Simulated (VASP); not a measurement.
# SrIr2 (Fd-3m) in VASP: further runs, part 2 of 2

VASP 6.6.1.

## Step 4: Single point, r2SCAN

This run uses another cell than the first one, of 19.00 Å³/atom.

Input file POSCAR:

```
SrIr2
1.0
    0.0000000000      3.8483518425      3.8483518425
    3.8483518425      0.0000000000      3.8483518425
    3.8483518425      3.8483518425      0.0000000000
Sr Ir
2 4
Direct
    0.0000000000      0.0000000000      0.0000000000
    0.2500000000      0.2500000000      0.2500000000
    0.6250000000      0.6250000000      0.6250000000
    0.1250000000      0.6250000000      0.6250000000
    0.6250000000      0.6250000000      0.1250000000
    0.6250000000      0.1250000000      0.6250000000
```

Input file INCAR.step1:

```
SYSTEM = SrIr2
PREC = Accurate
ENCUT = 520
ISMEAR = 0
SIGMA = 0.1
LREAL = .False.
LASPH = .True.
NELM = 80
NBANDS = 37
GGA = PE
ALGO = Normal
EDIFF = 1E-4
LWAVE = .True.
LCHARG = .False.
```

Input file INCAR.step2:

```
SYSTEM = SrIr2
PREC = Accurate
ENCUT = 520
EDIFF = 1E-7
ISMEAR = 0
SIGMA = 0.1
LREAL = .False.
LASPH = .True.
NELM = 80
ALGO = Normal
ISIF = 2
LWAVE = .False.
LCHARG = .False.
METAGGA = R2SCAN
LMIXTAU = .True.
NBANDS = 37
ISTART = 1
```

Input file KPOINTS:

```
Automatic mesh
0
Gamma
  8 8 8
  0 0 0
```

Potentials or basis: VASP PAW PBE potentials, release 64 (Sr_sv, Ir).

On the command line:

```
cat potpaw_PBE.64/Sr_sv/POTCAR potpaw_PBE.64/Ir/POTCAR > POTCAR
cp INCAR.step1 INCAR
mpirun -np 1 vasp_std > vasp.out
cp INCAR.step2 INCAR
mpirun -np 1 vasp_std > vasp.out
```

OUTCAR:

```text
SYSTEM = SrIr2
   PREC = Accurate
   ENCUT = 520
   EDIFF = 1E-7
   ISMEAR = 0
   LREAL = .False.
   LASPH = .True.
   NELM = 80
   ISIF = 2
   METAGGA = R2SCAN
   ISTART = 1

 ion  position               nearest neighbor table
   1  0.000  0.000  0.000-   3 3.19   5 3.19   3 3.19   5 3.19   3 3.19   4 3.19   6 3.19   4 3.19
                             6 3.19   6 3.19   5 3.19   4 3.19   2 3.33   2 3.33   2 3.33   2 3.33
   2  0.250  0.250  0.250-   4 3.19   6 3.19   3 3.19   4 3.19   6 3.19   3 3.19   5 3.19   3 3.19
                             5 3.19   4 3.19   5 3.19   6 3.19   1 3.33   1 3.33   1 3.33   1 3.33
   3  0.625  0.625  0.625-   4 2.72   5 2.72   6 2.72   5 2.72   6 2.72   4 2.72   1 3.19   2 3.19
                             1 3.19   2 3.19   1 3.19   2 3.19
   4  0.125  0.625  0.625-   3 2.72   5 2.72   6 2.72   3 2.72   5 2.72   6 2.72   2 3.19   2 3.19
                             1 3.19   1 3.19   2 3.19   1 3.19
   5  0.625  0.625  0.125-   3 2.72   3 2.72   4 2.72   6 2.72   6 2.72   4 2.72   1 3.19   2 3.19
                             1 3.19   2 3.19   1 3.19   2 3.19
   6  0.625  0.125  0.625-   3 2.72   5 2.72   3 2.72   4 2.72   5 2.72   4 2.72   2 3.19   2 3.19
                             1 3.19   1 3.19   1 3.19   2 3.19

  LATTYP: Found a face centered cubic cell.
 ALAT       =     7.6967036850

  Lattice vectors:

 A1 = (   0.0000000000,   3.8483518425,   3.8483518425)
 A2 = (   3.8483518425,   0.0000000000,   3.8483518425)
 A3 = (   3.8483518425,   3.8483518425,   0.0000000000)

Analysis of symmetry for initial positions (statically):
=====================================================================
 Subroutine PRICEL returns:
 Original cell was already a primitive cell.

 Routine SETGRP: Setting up the symmetry group for a
 face centered cubic supercell.

 Subroutine GETGRP returns: Found 48 space group operations
 (whereof 24 operations were pure point group operations)
 out of a pool of 48 trial point group operations.

The static configuration has the point symmetry T_d .
 The point group associated with its full space group is O_h .

Analysis of symmetry for dynamics (positions and initial velocities):
[... 145 lines left out ...]
   METAGGA = R2SCAN    functional components
   LHFCALC =     F    Hartree Fock is set to
   AEXX    =    0.0000 exact exchange contribution
   IVDW    =     0    specifies the selected vdW correction
   LEPSILON=     F    determine dielectric tensor
   LRPA    =     F    only Hartree local field effects (RPA)
 non-spin polarized calculation
 Gauss-broadening in eV      SIGMA  =   0.10
  energy-cutoff  :      520.00
  volume of cell :      113.99
 maximum number of plane-waves:      3119
   NGX = 21   NGY = 21   NGZ = 21

 number of electron      56.0000001 magnetization

 Free energy of the ion-electron system (eV)
  ---------------------------------------------------
  ext. energy  EPLUGINS =         0.00000000
  ---------------------------------------------------
  free energy    TOTEN  =      -241.72611255 eV

  energy without entropy =     -241.69424017  energy(sigma->0) =     -241.71017636

 E-fermi :   5.9741     XC(G=0): -12.7403

 val. band max:        5.9583454334   @ k =  -0.3750   0.3750   0.0000
 cond. band min:       5.9803279502   @ k =   0.5000   0.0000   0.0000
 fundamental gap:      0.0219825168
 Fermi energy:         5.9741492027

 k-point     1 :       0.0000    0.0000    0.0000
  band No.  band energies     occupation
      1     -29.5836      2.00000
      2     -29.3742      2.00000
      3     -11.3421      2.00000
      4     -11.3421      2.00000
      5     -11.3421      2.00000
      6     -10.8189      2.00000
[... 949 lines left out ...]
     36      10.3466      0.00000
     37      11.1660      0.00000

 [... further k-points ...]

------------------------ aborting loop because EDIFF is reached ----------------------------------------

  FORCE on cell =-STRESS in cart. coord.  units (eV):
  Direction    XX          YY          ZZ          XY          YZ          ZX
  --------------------------------------------------------------------------------------
  -------------------------------------------------------------------------------------
  Total        0.6205111      0.6205111      0.6205111      0.0000000     -0.0000000      0.0000000
  in kB        8.7217940      8.7217940      8.7217940      0.0000000     -0.0000000      0.0000000
  external PRESSURE =       8.7217940 kB  Pullay stress =       0.0000000 kB

 VOLUME and BASIS-vectors are now :
 -----------------------------------------------------------------------------
  energy-cutoff  :      520.00
  volume of cell :      113.99
      direct lattice vectors                 reciprocal lattice vectors
     0.000000000  3.848351843  3.848351843    -0.129925750  0.129925750  0.129925750
     3.848351843  0.000000000  3.848351843     0.129925750 -0.129925750  0.129925750
     3.848351843  3.848351843  0.000000000     0.129925750  0.129925750 -0.129925750

 POSITION                                       TOTAL-FORCE (eV/Angst)
 -----------------------------------------------------------------------------------
      0.00000      0.00000      0.00000        -0.000000     -0.000000     -0.000000
      1.92418      1.92418      1.92418         0.000000      0.000000      0.000000
      4.81044      4.81044      4.81044        -0.000000      0.000000     -0.000000
      4.81044      2.88626      2.88626        -0.000000      0.000000     -0.000000
      2.88626      2.88626      4.81044        -0.000000      0.000000     -0.000000
      2.88626      4.81044      2.88626        -0.000000      0.000000     -0.000000
 -----------------------------------------------------------------------------------
    total drift:                                0.000000      0.000000      0.000000

  FREE ENERGIE OF THE ION-ELECTRON SYSTEM (eV)
  ---------------------------------------------------
  free  energy   TOTEN  =      -241.7261125523 eV

  energy  without entropy=     -241.6942401734  energy(sigma->0) =     -241.71017636
```

OUTCAR.step1:

```text
SYSTEM = SrIr2
   PREC = Accurate
   ENCUT = 520
   ISMEAR = 0
   LREAL = .False.
   LASPH = .True.
[... 1204 lines left out ...]
      4.81044      2.88626      2.88626        -0.000000      0.000000      0.000000
      2.88626      2.88626      4.81044        -0.000000      0.000000      0.000000
      2.88626      4.81044      2.88626        -0.000000      0.000000      0.000000
 -----------------------------------------------------------------------------------
    total drift:                                0.000000      0.000000      0.000000

  FREE ENERGIE OF THE ION-ELECTRON SYSTEM (eV)
  ---------------------------------------------------
  free  energy   TOTEN  =       -40.2346355796 eV

  energy  without entropy=      -40.2003787484  energy(sigma->0) =      -40.21750716
```

Run time: 5.4 min. Hardware: 1 thread of AMD EPYC 9R45 (Zen 5), shared host; peak memory 0.29 GiB.

Results:

| Item | Value |
| --- | --- |
| Free energy | -241.7261 eV |
| Pressure | 0.9 GPa |
| Band gap on the k mesh | zero (bands 28 and 29 overlap by 1.19 eV) |

Levels at points of the mesh, in eV from the Fermi level:
| k point | band 25 | band 26 | band 27 | band 28 | band 29 | band 30 | band 31 | band 32 |
| --- | --- | --- | --- | --- | --- | --- | --- | --- |
| (0.00, 0.00, 0.00) | -0.21 | -0.21 | 1.00 | 1.00 | 1.29 | 1.46 | 1.46 | 1.46 |
| (0.50, 0.00, 0.00) | -0.47 | -0.47 | -0.44 | 0.01 | 0.01 | 2.02 | 2.41 | 2.75 |
| (0.50, 0.50, 0.00) | -1.71 | -1.71 | -0.34 | -0.34 | -0.17 | -0.17 | 2.09 | 2.09 |

Caveat: the PAW data sets were made with another functional, which shifts forces and pressure a little; spin-orbit coupling is left out, which moves the levels of the heavy elements.

## Step 5: Single point, r2SCAN (19.57 Å³/atom)

This run uses another cell than the first one, of 19.57 Å³/atom.

POSCAR, as its differences from that of step 4:

```diff
@@ -2,5 +2,5 @@
 1.0
-    0.0000000000      3.8483518425      3.8483518425
-    3.8483518425      0.0000000000      3.8483518425
-    3.8483518425      3.8483518425      0.0000000000
+    0.0000000000      3.8864568141      3.8864568141
+    3.8864568141      0.0000000000      3.8864568141
+    3.8864568141      3.8864568141      0.0000000000
 Sr Ir
```

Input file INCAR.step1:

```
  PREC = Accurate
  ENCUT = 520
  ISMEAR = 0
  SIGMA = 0.1
  LREAL = False
  LASPH = True
  NELM = 60
  NBANDS = 37
  GGA = PE
  ALGO = Normal
  EDIFF = 1E-4
  LWAVE = True
  LCHARG = False
```

Input file INCAR.step2:

```
  PREC = Accurate
  ENCUT = 520
  EDIFF = 1E-7
  ISMEAR = 0
  SIGMA = 0.1
  LREAL = False
  LASPH = True
  NELM = 60
  ALGO = Normal
  ISIF = 2
  LWAVE = False
  LCHARG = False
  METAGGA = R2SCAN
  LMIXTAU = True
  NBANDS = 37
  ISTART = 1
```

Input file KPOINTS:

```
Automatic mesh
0
Gamma
  8 8 8
```

Potentials or basis: VASP PAW PBE potentials, release 64 (Sr_sv, Ir).

On the command line:

```
cat potpaw_PBE.64/Sr_sv/POTCAR potpaw_PBE.64/Ir/POTCAR > POTCAR
cp INCAR.step1 INCAR
mpirun -np 1 vasp_std > vasp.out
cp INCAR.step2 INCAR
mpirun -np 1 vasp_std > vasp.out
```

OUTCAR:

```text
PREC = Accurate
   ENCUT = 520
   EDIFF = 1E-7
   ISMEAR = 0
   LREAL = False
   LASPH = True
   NELM = 60
   ISIF = 2
   METAGGA = R2SCAN
   ISTART = 1

 ion  position               nearest neighbor table
   1  0.000  0.000  0.000-   6 3.22   4 3.22   3 3.22   5 3.22   5 3.22   5 3.22   3 3.22   4 3.22
                             6 3.22   4 3.22   3 3.22   6 3.22   2 3.37   2 3.37   2 3.37   2 3.37
   2  0.250  0.250  0.250-   5 3.22   3 3.22   4 3.22   6 3.22   4 3.22   6 3.22   3 3.22   6 3.22
                             5 3.22   3 3.22   5 3.22   4 3.22   1 3.37   1 3.37   1 3.37   1 3.37
   3  0.625  0.625  0.625-   4 2.75   5 2.75   6 2.75   5 2.75   6 2.75   4 2.75   1 3.22   2 3.22
                             1 3.22   2 3.22   1 3.22   2 3.22
   4  0.125  0.625  0.625-   3 2.75   5 2.75   6 2.75   3 2.75   5 2.75   6 2.75   2 3.22   1 3.22
                             2 3.22   1 3.22   1 3.22   2 3.22
   5  0.625  0.625  0.125-   3 2.75   3 2.75   4 2.75   6 2.75   6 2.75   4 2.75   1 3.22   2 3.22
                             1 3.22   2 3.22   1 3.22   2 3.22
   6  0.625  0.125  0.625-   3 2.75   5 2.75   3 2.75   4 2.75   5 2.75   4 2.75   1 3.22   2 3.22
                             2 3.22   1 3.22   1 3.22   2 3.22

  LATTYP: Found a face centered cubic cell.
 ALAT       =     7.7729136282

  Lattice vectors:

[... 197 lines left out ...]
  band No.  band energies     occupation
      1     -29.9282      2.00000
      2     -29.7416      2.00000
      3     -11.6501      2.00000
      4     -11.6501      2.00000
      5     -11.6501      2.00000
      6     -11.1706      2.00000
[... 949 lines left out ...]
     36       9.9621      0.00000
     37      10.7621      0.00000

 [... further k-points ...]

------------------------ aborting loop because EDIFF is reached ----------------------------------------

  FORCE on cell =-STRESS in cart. coord.  units (eV):
  Direction    XX          YY          ZZ          XY          YZ          ZX
  --------------------------------------------------------------------------------------
  -------------------------------------------------------------------------------------
  Total       -2.7069754     -2.7069754     -2.7069754      0.0000000      0.0000000      0.0000000
  in kB      -36.9405504    -36.9405504    -36.9405504      0.0000000      0.0000000      0.0000000
  external PRESSURE =     -36.9405504 kB  Pullay stress =       0.0000000 kB

 VOLUME and BASIS-vectors are now :
 -----------------------------------------------------------------------------
  energy-cutoff  :      520.00
  volume of cell :      117.41
      direct lattice vectors                 reciprocal lattice vectors
     0.000000000  3.886456814  3.886456814    -0.128651886  0.128651886  0.128651886
     3.886456814  0.000000000  3.886456814     0.128651886 -0.128651886  0.128651886
     3.886456814  3.886456814  0.000000000     0.128651886  0.128651886 -0.128651886

 POSITION                                       TOTAL-FORCE (eV/Angst)
 -----------------------------------------------------------------------------------
      0.00000      0.00000      0.00000        -0.000000      0.000000      0.000000
      1.94323      1.94323      1.94323         0.000000     -0.000000      0.000000
      4.85807      4.85807      4.85807         0.000000      0.000000     -0.000000
      4.85807      2.91484      2.91484         0.000000      0.000000     -0.000000
      2.91484      2.91484      4.85807         0.000000      0.000000     -0.000000
      2.91484      4.85807      2.91484         0.000000      0.000000     -0.000000
 -----------------------------------------------------------------------------------
    total drift:                                0.000000      0.000000      0.000000

  FREE ENERGIE OF THE ION-ELECTRON SYSTEM (eV)
  ---------------------------------------------------
  free  energy   TOTEN  =      -241.6955237631 eV

  energy  without entropy=     -241.6625295219  energy(sigma->0) =     -241.67902664
```

OSZICAR.step1:

```text
N       E                     dE             d eps       ncg     rms          rms(c)
DAV:   1     0.554171612080E+03    0.55417E+03   -0.25384E+04  2146   0.148E+03
DAV:   2     0.497921806507E+01   -0.54919E+03   -0.52682E+03  2146   0.438E+02
DAV:   3    -0.403740987018E+02   -0.45353E+02   -0.42841E+02  3015   0.114E+02
DAV:   4    -0.437540578645E+02   -0.33800E+01   -0.33525E+01  3538   0.267E+01
DAV:   5    -0.438254424756E+02   -0.71385E-01   -0.71312E-01  2942   0.321E+00    0.544E+01
DAV:   6    -0.406680199341E+02    0.31574E+01   -0.20372E+01  3115   0.276E+01    0.123E+01
DAV:   7    -0.403330933528E+02    0.33493E+00   -0.18024E+00  3033   0.882E+00    0.103E+01
DAV:   8    -0.402619668251E+02    0.71127E-01   -0.18519E-01  2766   0.234E+00    0.279E+00
DAV:   9    -0.402574075782E+02    0.45592E-02   -0.29845E-02  3459   0.120E+00    0.614E-01
DAV:  10    -0.402573653864E+02    0.42192E-04   -0.21729E-03  2972   0.276E-01    0.109E-01
DAV:  11    -0.402574242982E+02   -0.58912E-04   -0.97545E-05  1529   0.644E-02
   1 F= -.40257424E+02 E0= -.40239658E+02  d E =-.355332E-01
```

It took 7.4 min on 1 thread of AMD EPYC 9R45 (Zen 5), shared host; peak memory 0.31 GiB.

What came out:

```yaml
Free_energy: -241.6955 eV
Pressure: -3.7 GPa
Band_gap_on_the_k_mesh: zero (bands 28 and 29 overlap by 1.24 eV)
```

Caveat: the cell stands under tension; the PAW data sets were made with another functional, which shifts forces and pressure a little; spin-orbit coupling is left out, which moves the levels of the heavy elements.

## Step 6: Overview

```csv
cell,gap on the mesh (eV),pressure (GPa)
"a = 5.387 Å, angles 60.0°, 6 atoms",none,6.3
"a = 5.442 Å, angles 60.0°, 6 atoms",none,0.9
"a = 5.496 Å, angles 60.0°, 6 atoms",none,-3.7
```

Alike in all rows: task single point; level r2SCAN; potentials or basis VASP PAW PBE potentials, release 64 (Sr_sv, Ir); no spin polarisation; k mesh 8 × 8 × 8; cutoff (eV) 520; smearing gaussian 0.1 eV.

Caveats: the PAW data sets were made with another functional, which shifts forces and pressure a little; spin-orbit coupling is left out, which moves the levels of the heavy elements; the cell stands under pressure (at least some runs); the cell stands under tension (at least some runs).

Total energies depend on the potentials used, so only differences within one code and one set of settings carry meaning.

The gap in the log of VASP goes by the Fermi energy; the results here count the filled bands.